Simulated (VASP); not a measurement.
# HgPd (P4/mmm) in VASP: vibrations by perturbation theory with PBEsol

Aim: the vibrations by perturbation theory of HgPd with PBEsol.

Everything below comes from runs of VASP 6.6.1. Logs are shortened: lines on timing, memory, paths and dates and some standing lists are left out, and cuts for length are marked.

### 1 The cell of the first run

It takes space group P4/mmm (No. 123, tetragonal). Conventional cell: a = 3.045 Å, b = 3.045 Å, c = 3.731 Å, α = 90.00°, β = 90.00°, γ = 90.00°. Hg (site symmetry 4/mmm) has 8 Pd at 2.85 Å and 6 Hg at 3.05 to 3.73 Å within 3.8 Å. Pd (site symmetry 4/mmm) has 8 Hg at 2.85 Å and 6 Pd at 3.05 to 3.73 Å within 3.8 Å.

### 2 Vibrations by perturbation theory, PBEsol (17.30 Å³/atom)

Contents of INCAR:

```
SYSTEM = HgPd
PREC     = Accurate       ! precision mode
ENCUT    = 520            ! plane-wave cutoff, eV
EDIFF    = 1E-8           ! SCF threshold, eV
ISMEAR   = -1             ! smearing method
SIGMA    = 0.15           ! smearing width, eV
LREAL    = .False.        ! projectors in reciprocal space
LASPH    = .True.         ! aspherical terms in the spheres
NELM     = 60             ! most SCF steps
ALGO     = Fast           ! electronic algorithm
ISIF     = 2              ! what is computed and relaxed
LWAVE    = .False.        ! write WAVECAR
LCHARG   = .True.         ! write CHGCAR
GGA      = PS             ! functional
IBRION   = 8              ! ionic algorithm
NSW      = 1              ! ionic steps
```

Contents of KPOINTS:

```
regular mesh
0
Gamma
  14 14 12
  0 0 0
```

Contents of POSCAR:

```
HgPd
1.0
    3.0454557920      0.0000000000      0.0000000000
    0.0000000000      3.0454557920      0.0000000000
    0.0000000000      0.0000000000      3.7309356426
Hg Pd
1 1
Direct
    0.0000000000      0.0000000000      0.0000000000
    0.5000000000      0.5000000000      0.5000000000
```

Potentials or basis: VASP PAW PBE potentials, release 64 (Hg, Pd).

Run with:

```bash
$ cat potpaw_PBE.64/Hg/POTCAR potpaw_PBE.64/Pd/POTCAR > POTCAR
$ mpirun -np 1 vasp_std > vasp.out
```

OUTCAR:

```text
SYSTEM = HgPd
   PREC = Accurate
   ENCUT = 520
   EDIFF = 1E-8
   ISMEAR = -1
   LREAL = .False.
   LASPH = .True.
   NELM = 60
   ISIF = 2
   GGA = PS
   IBRION = 8
   NSW = 1

 ion  position               nearest neighbor table
   1  0.000  0.000  0.000-   2 2.85   2 2.85   2 2.85   2 2.85   2 2.85   2 2.85   2 2.85   2 2.85

   2  0.500  0.500  0.500-   1 2.85   1 2.85   1 2.85   1 2.85   1 2.85   1 2.85   1 2.85   1 2.85

  LATTYP: Found a simple tetragonal cell.
 ALAT       =     3.0454557920
 C/A-ratio  =     1.2250828439

  Lattice vectors:

 A1 = (   3.0454557920,   0.0000000000,   0.0000000000)
 A2 = (   0.0000000000,   3.0454557920,   0.0000000000)
 A3 = (   0.0000000000,   0.0000000000,   3.7309356426)

Analysis of symmetry for initial positions (statically):
=====================================================================
 Subroutine PRICEL returns:
 Original cell was already a primitive cell.

 Routine SETGRP: Setting up the symmetry group for a
 simple tetragonal supercell.

 Subroutine GETGRP returns: Found 16 space group operations
 (whereof 16 operations were pure point group operations)
 out of a pool of 16 trial point group operations.

The static configuration has the point symmetry D_4h.

Analysis of symmetry for dynamics (positions and initial velocities):
=====================================================================
 Subroutine PRICEL returns:
 Original cell was already a primitive cell.

 Routine SETGRP: Setting up the symmetry group for a
 simple tetragonal supercell.

 Subroutine GETGRP returns: Found 16 space group operations
 (whereof 16 operations were pure point group operations)
 out of a pool of 16 trial point group operations.

The dynamic configuration has the point symmetry D_4h.

 Subroutine INISYM returns: Found 16 space group operations
 (whereof 16 operations are pure point group operations),
 and found     1 'primitive' translations

----------------------------------------------------------------------------------------

                                     Primitive cell

  volume of cell :      34.6037

  direct lattice vectors                    reciprocal lattice vectors
     3.045455792  0.000000000  0.000000000     0.328358075  0.000000000  0.000000000
     0.000000000  3.045455792  0.000000000     0.000000000  0.328358075  0.000000000
     0.000000000  0.000000000  3.730935643     0.000000000  0.000000000  0.268029282

  length of vectors
     3.045455792  3.045455792  3.730935643     0.328358075  0.328358075  0.268029282

  position of ions in fractional coordinates (direct lattice)
     0.000000000  0.000000000  0.000000000
     0.500000000  0.500000000  0.500000000

  ion indices of the primitive-cell ions
   primitive index   ion index
                 1           1
                 2           2

----------------------------------------------------------------------------------------

 KPOINTS: regular mesh

Automatic generation of k-mesh.
 Grid dimensions read from file:
 generate k-points for:   14   14   12

 Generating k-lattice:

  Cartesian coordinates                     Fractional coordinates (reciprocal lattice)
     0.023454148  0.000000000  0.000000000     0.071428571  0.000000000  0.000000000
     0.000000000  0.023454148  0.000000000     0.000000000  0.071428571  0.000000000
     0.000000000  0.000000000  0.022335773     0.000000000  0.000000000  0.083333333

  Length of vectors
     0.023454148  0.023454148  0.022335773

  Shift w.r.t. Gamma in fractional coordinates (k-lattice)
     0.000000000  0.000000000  0.000000000

 Subroutine IBZKPT returns following result:
 ===========================================

 Found    252 irreducible k-points:

 Following reciprocal coordinates:
            Coordinates               Weight
  0.000000  0.000000  0.000000      1.000000
  0.071429  0.000000  0.000000      4.000000
  0.142857  0.000000  0.000000      4.000000
  0.214286  0.000000  0.000000      4.000000
  0.285714  0.000000  0.000000      4.000000
  0.357143  0.000000  0.000000      4.000000
[... 16 lines left out ...]
  0.285714  0.214286  0.000000      8.000000
  0.357143  0.214286  0.000000      8.000000
 [... further k-points ...]
   k-points           NKPTS =    252   k-points in BZ     NKDIM =    252   number of bands    NBANDS=     15
   number of dos      NEDOS =    301   number of ions     NIONS =      2
[... 28 lines left out ...]
   NUPDOWN=      -1.0000    fix difference up-down
   EMIN   =  10.00;   EMAX   =-10.00  energy-range for DOS
   EFERMI =   0.00;   METHOD = LEGACY
   ISMEAR =    -1;   SIGMA  =   0.15  broadening in eV -4-tet -1-fermi 0-gaus
   EFERMI_NEDOS =   21; number of points for ismear=-14 and -15
   IALGO  =     68    algorithm
   IMIX   =      4    mixing-type and parameters
     AMIX     =   0.40;   BMIX     =  1.00
     AMIX_MAG =   1.60;   BMIX_MAG =  1.00
  volume/ion in A,a.u.               =      17.30       116.76
  Fermi-wavevector in a.u.,A,eV,Ry     =   1.407694  2.660156 26.961339  1.981603
  Thomas-Fermi vector in A             =   2.529927
   LORBIT       =      0    0 simple, 1 ext, 2 COOP (PROOUT), +10 PAW based schemes
   GGA     = PS    functional components
   LHFCALC =     F    Hartree Fock is set to
   AEXX    =    0.0000 exact exchange contribution
   IVDW    =     0    specifies the selected vdW correction
   LEPSILON=     F    determine dielectric tensor
   LRPA    =     F    only Hartree local field effects (RPA)
 non-spin polarized calculation
 RMM-DIIS sequential band-by-band and
  energy-cutoff  :      520.00
  volume of cell :       34.60
 maximum number of plane-waves:       954
 NGX is ok and might be reduce to    24
   NGX = 11   NGY = 11   NGZ = 13

--------------------------------------- Ionic step        1  -------------------------------------------

 number of electron      22.0000001 magnetization

 Free energy of the ion-electron system (eV)
  ---------------------------------------------------
  ext. energy  EPLUGINS =         0.00000000
  ---------------------------------------------------
  free energy    TOTEN  =        -7.00211170 eV

  energy without entropy =       -6.95815716  energy(sigma->0) =       -6.98013443

 E-fermi :   6.4892     XC(G=0): -12.6105

 val. band max:        6.4724379872   @ k =   0.4286   0.1429   0.5000
 cond. band min:       6.5003769635   @ k =   0.5000   0.0000   0.2500
 fundamental gap:      0.0279389763
 Fermi energy:         6.4891508072

 k-point     1 :       0.0000    0.0000    0.0000
  band No.  band energies     occupation
      1      -3.0924      2.00000
      2      -1.9254      2.00000
      3      -1.6272      2.00000
      4      -0.3860      2.00000
      5      -0.3860      2.00000
      6       0.0852      2.00000
      7       3.2386      2.00000
      8       3.8351      2.00000
      9       5.0323      1.99988
     10       5.0323      1.99988
     11       5.1804      1.99968
     12       9.1218      0.00000
     13      14.6322      0.00000
     14      14.6322      0.00000
[... 401 lines left out ...]
      2      -1.0445      2.00000
      3      -1.0405      2.00000
      4      -0.7622      2.00000
      5      -0.6491      2.00000
      6       0.8481      2.00000
      7       3.7732      2.00000
      8       3.8532      2.00000
      9       3.8899      2.00000
     10       4.5969      1.99999
     11       4.8186      1.99997
     12       8.3670      0.00001
     13      13.2579      0.00000
     14      14.5480      0.00000
     15      16.4865      0.00000

 [... further k-points ...]

------------------------ aborting loop because EDIFF is reached ----------------------------------------

  FORCE on cell =-STRESS in cart. coord.  units (eV):
  Direction    XX          YY          ZZ          XY          YZ          ZX
  --------------------------------------------------------------------------------------
  -------------------------------------------------------------------------------------
  Total       -0.3997342     -0.3997342     -0.3745252      0.0000000      0.0000000      0.0000000
  in kB      -18.5080012    -18.5080012    -17.3408054      0.0000000      0.0000000      0.0000000
  external PRESSURE =     -18.1189359 kB  Pullay stress =       0.0000000 kB

 VOLUME and BASIS-vectors are now :
 -----------------------------------------------------------------------------
  energy-cutoff  :      520.00
  volume of cell :       34.60
      direct lattice vectors                 reciprocal lattice vectors
     3.045455792  0.000000000  0.000000000     0.328358075  0.000000000  0.000000000
     0.000000000  3.045455792  0.000000000     0.000000000  0.328358075  0.000000000
     0.000000000  0.000000000  3.730935643     0.000000000  0.000000000  0.268029282

 POSITION                                       TOTAL-FORCE (eV/Angst)
 -----------------------------------------------------------------------------------
      0.00000      0.00000      0.00000         0.000000      0.000000      0.000000
      1.52273      1.52273      1.86547         0.000000      0.000000      0.000000
 -----------------------------------------------------------------------------------
    total drift:                                0.000000      0.000000     -0.000000

  FREE ENERGIE OF THE ION-ELECTRON SYSTEM (eV)
  ---------------------------------------------------
  free  energy   TOTEN  =        -7.0021116988 eV

  energy  without entropy=       -6.9581571615  energy(sigma->0) =       -6.98013443

[... ionic steps 2 to 3 ...]

--------------------------------------- Ionic step        4  -------------------------------------------

------------------------ aborting loop because EDIFF is reached ----------------------------------------
[... 11 lines left out ...]
[... ionic steps 8 to 8 ...]

--------------------------------------- Ionic step        9  -------------------------------------------

 Free energy of the ion-electron system (eV)
  ---------------------------------------------------
  ---------------------------------------------------
  free energy    TOTEN  =        -0.26320043 eV

  energy without entropy =       -0.26320043

------------------------ aborting loop because EDIFF is reached ----------------------------------------

 INTERNAL STRAIN TENSOR  FOR ION    2  DIRECTION 3   (eV/Angst):
 -----------------------------------------------------------------------------
     0.00826  0.00000  0.00000
     0.00000  0.00826  0.00000
     0.00000  0.00000 -0.00010

 INTERNAL STRAIN TENSOR FOR ION    2 for displacements in x,y,z  (eV/Angst):
          X           Y           Z          XY          YZ          ZX
  --------------------------------------------------------------------------------
  x     0.00000     0.00000     0.00000     0.00000     0.00000     0.00000
  y     0.00000     0.00000     0.00000     0.00000     0.00000     0.00000
  z     0.00000     0.00000     0.00000     0.00000     0.00000     0.00000

 SECOND DERIVATIVES (NOT SYMMETRIZED)
 ------------------------------------
               1X          1Y          1Z          2X          2Y          2Z
  1X    -3.833801    0.000000    0.000000    3.833801    0.000000    0.000000
  1Y     0.000000   -3.833801    0.000000    0.000000    3.833801    0.000000
  1Z    -0.000000    0.000000   -6.629095    0.000000   -0.000000    6.629095
  2X     3.826352    0.000000    0.000000   -3.826352    0.000000    0.000000
  2Y     0.000000    3.826352    0.000000    0.000000   -3.826352    0.000000
  2Z     0.000000    0.000000    6.612219    0.000000   -0.000000   -6.612219

 Eigenvectors and eigenvalues of the dynamical matrix
 ----------------------------------------------------

   1 f  =    4.823102 THz    30.304444 2PiTHz  160.881366 cm-1    19.946738 meV
             X         Y         Z           dx          dy          dz
      0.000000  0.000000  0.000000     0.000000   -0.000000   -0.589246
      1.522728  1.522728  1.865468     0.000000    0.000000    0.807953
[... 21 lines left out ...]
   6 f/i=    0.002926 THz     0.018388 2PiTHz    0.097617 cm-1     0.012103 meV
             X         Y         Z           dx          dy          dz
      0.000000  0.000000  0.000000     0.000000   -0.000000   -0.807953
      1.522728  1.522728  1.865468     0.000000    0.000000   -0.589246

--------------------------------------------------------------------------------------------------------

 ELASTIC MODULI CONTR FROM IONIC RELAXATION (kBar)
 Direction    XX          YY          ZZ          XY          YZ          ZX
 --------------------------------------------------------------------------------
 XX           0.0000      0.0000      0.0000      0.0000      0.0000      0.0000
 YY           0.0000      0.0000      0.0000      0.0000      0.0000      0.0000
 ZZ           0.0000      0.0000      0.0000      0.0000      0.0000      0.0000
 XY           0.0000      0.0000      0.0000      0.0000      0.0000      0.0000
 YZ           0.0000      0.0000      0.0000      0.0000      0.0000      0.0000
 ZX           0.0000      0.0000      0.0000      0.0000      0.0000      0.0000
 --------------------------------------------------------------------------------
```

Wall time 7.1 min (1 thread of AMD EPYC 9R45 (Zen 5), shared host); peak memory 0.58 GiB.

What came out:

- Highest phonon frequency at Γ: 161 cm⁻¹

Phonon frequencies in cm⁻¹ (negative: imaginary):
| q point | frequencies |
| --- | --- |
| (0.000, 0.000, 0.000) | 0 0 0 122 122 161 |

Caveat: the cell stands under pressure or tension, which shifts response properties; the PAW data sets were made with another functional, which shifts forces and pressure a little; spin-orbit coupling is left out, which moves the levels of the heavy elements.
